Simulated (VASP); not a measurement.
# LuP (Fm-3m) in VASP: single point with PBEsol

Aim: the single point of LuP with PBEsol.

Everything below comes from runs of VASP 6.6.1. Logs are shortened: lines on timing, memory, paths and dates and some standing lists are left out, and cuts for length are marked.

## Step 1: The cell of the first run

The structure is cubic, space group Fm-3m (No. 225). Conventional cell: a = 5.524 Å, b = 5.524 Å, c = 5.524 Å, α = 90.00°, β = 90.00°, γ = 90.00°. Within 3.6 Å of Lu (site symmetry m-3m) lie 6 P at 2.76 Å. Within 3.6 Å of P (site symmetry m-3m) lie 6 Lu at 2.76 Å.

## Step 2: Single point, PBEsol

INCAR reads:

```
SYSTEM = LuP
  ALGO = Normal
  EDIFF = 1E-6
  ENCUT = 520
  GGA = PS
  ISIF = 2
  ISMEAR = -1
  LASPH = .True.
  LCHARG = .True.
  LELF = .True.
  LREAL = .False.
  LVHAR = .True.
  LWAVE = .False.
  NBANDS = 22
  NELM = 100
  PREC = Accurate
  SIGMA = 0.05
```

KPOINTS reads:

```
k-points
0
Gamma
  9 9 9
  0 0 0
```

POSCAR reads:

```
LuP
1.0
    0.0000000000      2.7618574834      2.7618574834
    2.7618574834      0.0000000000      2.7618574834
    2.7618574834      2.7618574834      0.0000000000
Lu P
1 1
Direct
    0.0000000000      0.0000000000      0.0000000000
    0.5000000000      0.5000000000      0.5000000000
```

Potentials or basis: VASP PAW PBE potentials, release 64 (Lu, P).

Command:

```sh
> cat potpaw_PBE.64/Lu/POTCAR potpaw_PBE.64/P/POTCAR > POTCAR
> mpirun -np 1 vasp_std > vasp.out
```

OUTCAR:

```text
SYSTEM = LuP
   EDIFF = 1E-6
   ENCUT = 520
   GGA = PS
   ISIF = 2
   ISMEAR = -1
   LASPH = .True.
   LREAL = .False.
   NELM = 100
   PREC = Accurate

 ion  position               nearest neighbor table
   1  0.000  0.000  0.000-   2 2.76   2 2.76   2 2.76   2 2.76   2 2.76   2 2.76
   2  0.500  0.500  0.500-   1 2.76   1 2.76   1 2.76   1 2.76   1 2.76   1 2.76

  LATTYP: Found a face centered cubic cell.
 ALAT       =     5.5237149668

  Lattice vectors:

 A1 = (   0.0000000000,   2.7618574834,   2.7618574834)
 A2 = (   2.7618574834,   0.0000000000,   2.7618574834)
 A3 = (   2.7618574834,   2.7618574834,   0.0000000000)

Analysis of symmetry for initial positions (statically):
=====================================================================
 Subroutine PRICEL returns:
 Original cell was already a primitive cell.

 Routine SETGRP: Setting up the symmetry group for a
 face centered cubic supercell.

 Subroutine GETGRP returns: Found 48 space group operations
 (whereof 48 operations were pure point group operations)
 out of a pool of 48 trial point group operations.

The static configuration has the point symmetry O_h .

Analysis of symmetry for dynamics (positions and initial velocities):
=====================================================================
 Subroutine PRICEL returns:
 Original cell was already a primitive cell.

 Routine SETGRP: Setting up the symmetry group for a
 face centered cubic supercell.

 Subroutine GETGRP returns: Found 48 space group operations
 (whereof 48 operations were pure point group operations)
 out of a pool of 48 trial point group operations.

The dynamic configuration has the point symmetry O_h .

 Subroutine INISYM returns: Found 48 space group operations
 (whereof 48 operations are pure point group operations),
 and found     1 'primitive' translations

----------------------------------------------------------------------------------------

                                     Primitive cell

  volume of cell :      42.1341

  direct lattice vectors                    reciprocal lattice vectors
     0.000000000  2.761857483  2.761857483    -0.181037582  0.181037582  0.181037582
     2.761857483  0.000000000  2.761857483     0.181037582 -0.181037582  0.181037582
     2.761857483  2.761857483  0.000000000     0.181037582  0.181037582 -0.181037582

  length of vectors
     3.905856310  3.905856310  3.905856310     0.313566290  0.313566290  0.313566290

[... 76 lines left out ...]
   LSORBIT =      F    spin-orbit coupling
   LASPH  =      T    aspherical Exc in radial PAW
   ENCUT  =  520.0 eV  38.22 Ry    6.18 a.u.   7.26  7.26  7.26*2*pi/ulx,y,z
   NELM   =    100;   NELMIN=  2; NELMDL= -5     # of ELM steps
   EDIFF  = 0.1E-05   stopping-criterion for ELM
   LREAL  =      F    real-space projection
   EDIFFG = 0.1E-04   stopping-criterion for IOM
   NSW    =      0    number of steps for IOM
   IBRION =     -1    ionic relax: 0-MD 1-quasi-New 2-CG
   NFREE  =      0    steps in history (QN), initial steepest desc. (CG)
   ISIF   =      2    stress and relaxation
   ISYM   =      2    0-nonsym 1-usesym 2-fastsym
   POTIM  = 0.5000    time-step for ionic-motion
   TEBEG  =    0.0;   TEEND  =   0.0 temperature during run
   PSTRESS=    0.0 pullay stress
   NELECT =      30.0000    total number of electrons
   NUPDOWN=      -1.0000    fix difference up-down
   EMIN   =  10.00;   EMAX   =-10.00  energy-range for DOS
   EFERMI =   0.00;   METHOD = LEGACY
   ISMEAR =    -1;   SIGMA  =   0.05  broadening in eV -4-tet -1-fermi 0-gaus
   EFERMI_NEDOS =   21; number of points for ismear=-14 and -15
   IALGO  =     38    algorithm
   IMIX   =      4    mixing-type and parameters
     AMIX     =   0.40;   BMIX     =  1.00
     AMIX_MAG =   1.60;   BMIX_MAG =  1.00
  volume/ion in A,a.u.               =      21.07       142.17
  Fermi-wavevector in a.u.,A,eV,Ry     =   1.461854  2.762503 29.075881  2.137017
  Thomas-Fermi vector in A             =   2.578136
   LORBIT       =      0    0 simple, 1 ext, 2 COOP (PROOUT), +10 PAW based schemes
   GGA     = PS    functional components
   LHFCALC =     F    Hartree Fock is set to
   AEXX    =    0.0000 exact exchange contribution
   IVDW    =     0    specifies the selected vdW correction
   LEPSILON=     F    determine dielectric tensor
   LRPA    =     F    only Hartree local field effects (RPA)
 non-spin polarized calculation
  energy-cutoff  :      520.00
  volume of cell :       42.13
 maximum number of plane-waves:      1153
 NGX is ok and might be reduce to    30
   NGX = 15   NGY = 15   NGZ = 15

 number of electron      29.9999995 magnetization

 Free energy of the ion-electron system (eV)
  ---------------------------------------------------
  ext. energy  EPLUGINS =         0.00000000
  ---------------------------------------------------
  free energy    TOTEN  =       -13.89593684 eV

  energy without entropy =      -13.89373893  energy(sigma->0) =      -13.89483789

 E-fermi :   4.0067     XC(G=0): -11.0931

 val. band max:        3.9099892655   @ k =   0.1111   0.0000   0.0000
 cond. band min:       4.0244313695   @ k =   0.1111   0.1111   0.0000
 fundamental gap:      0.1144421040
 Fermi energy:         4.0067157580

 k-point     1 :       0.0000    0.0000    0.0000
  band No.  band energies     occupation
      1     -51.6494      2.00000
      2     -22.2716      2.00000
      3     -22.2715      2.00000
      4     -22.2715      2.00000
      5      -7.0434      2.00000
      6      -0.4791      2.00000
[... 589 lines left out ...]
     21      10.9810      0.00000
     22      15.1742      0.00000

 [... further k-points ...]

------------------------ aborting loop because EDIFF is reached ----------------------------------------

  FORCE on cell =-STRESS in cart. coord.  units (eV):
  Direction    XX          YY          ZZ          XY          YZ          ZX
  --------------------------------------------------------------------------------------
  -------------------------------------------------------------------------------------
  Total       -0.8718090     -0.8718090     -0.8718090     -0.0000000     -0.0000000      0.0000000
  in kB      -33.1511164    -33.1511164    -33.1511164     -0.0000000     -0.0000000      0.0000000
  external PRESSURE =     -33.1511164 kB  Pullay stress =       0.0000000 kB

 VOLUME and BASIS-vectors are now :
 -----------------------------------------------------------------------------
  energy-cutoff  :      520.00
  volume of cell :       42.13
      direct lattice vectors                 reciprocal lattice vectors
     0.000000000  2.761857483  2.761857483    -0.181037582  0.181037582  0.181037582
     2.761857483  0.000000000  2.761857483     0.181037582 -0.181037582  0.181037582
     2.761857483  2.761857483  0.000000000     0.181037582  0.181037582 -0.181037582

 POSITION                                       TOTAL-FORCE (eV/Angst)
 -----------------------------------------------------------------------------------
      0.00000      0.00000      0.00000         0.000000     -0.000000      0.000000
      2.76186      2.76186      2.76186        -0.000000      0.000000     -0.000000
 -----------------------------------------------------------------------------------
    total drift:                               -0.000000      0.000000      0.000000

  FREE ENERGIE OF THE ION-ELECTRON SYSTEM (eV)
  ---------------------------------------------------
  free  energy   TOTEN  =       -13.8959368417 eV

  energy  without entropy=      -13.8937389288  energy(sigma->0) =      -13.89483789
```

OSZICAR:

```text
N       E                     dE             d eps       ncg     rms          rms(c)
DAV:   1     0.131709245085E+03    0.13171E+03   -0.12212E+04  2054   0.442E+03
DAV:   2    -0.310733352979E+01   -0.13482E+03   -0.12827E+03  1770   0.472E+02
DAV:   3    -0.140023777121E+02   -0.10895E+02   -0.10750E+02  1802   0.829E+01
DAV:   4    -0.143944837285E+02   -0.39211E+00   -0.39091E+00  2120   0.144E+01
DAV:   5    -0.144068600704E+02   -0.12376E-01   -0.12373E-01  2058   0.239E+00    0.661E+00
DAV:   6    -0.139281233687E+02    0.47874E+00   -0.10121E+00  2632   0.398E+01    0.360E+00
DAV:   7    -0.139010647958E+02    0.27059E-01   -0.29542E-01  1856   0.372E+00    0.152E+00
DAV:   8    -0.138957325689E+02    0.53322E-02   -0.33918E-02  2586   0.219E+00    0.196E-01
DAV:   9    -0.138958211877E+02   -0.88619E-04   -0.18564E-03  2414   0.712E-01    0.106E-01
DAV:  10    -0.138959273684E+02   -0.10618E-03   -0.24397E-04  1896   0.116E-01    0.335E-02
DAV:  11    -0.138959366628E+02   -0.92944E-05   -0.29472E-05  2378   0.486E-02    0.876E-03
DAV:  12    -0.138959368417E+02   -0.17888E-06   -0.23873E-06  1796   0.213E-02
   1 F= -.13895937E+02 E0= -.13894838E+02  d E =-.219791E-02
```

stdout:

```text
POSCAR found type information on POSCAR LuP
 POSCAR found :  2 types and       2 ions
 scaLAPACK will be used
 -----------------------------------------------------------------------------
|                                                                             |
|                                                                             |
|     You enforced a specific xc type in the INCAR file but a different       |
|     I HOPE YOU KNOW WHAT YOU ARE DOING!                                     |
|                                                                             |
 -----------------------------------------------------------------------------

 LDA part: xc-table for (Slater+PW92), standard interpolation
 POSCAR, INCAR and KPOINTS ok, starting setup
 FFT: planning ... GRIDC
 FFT: planning ... GRID_SOFT
 FFT: planning ... GRID
 WAVECAR not read
 entering main loop
```

Wall time 60 s (1 thread of Intel Xeon 8259CL, shared host); peak memory 0.2 GiB.

What came out:

```yaml
Free_energy: -13.8959 eV
Pressure: -3.3 GPa
Band_gap_on_the_k_mesh: zero (bands 15 and 16 overlap by 1.18 eV)
```

Caveat: the cell stands under tension; the PAW data sets were made with another functional, which shifts forces and pressure a little; spin-orbit coupling is left out, which moves the levels of the heavy elements.

The gap in the log of VASP goes by the Fermi energy; the results here count the filled bands.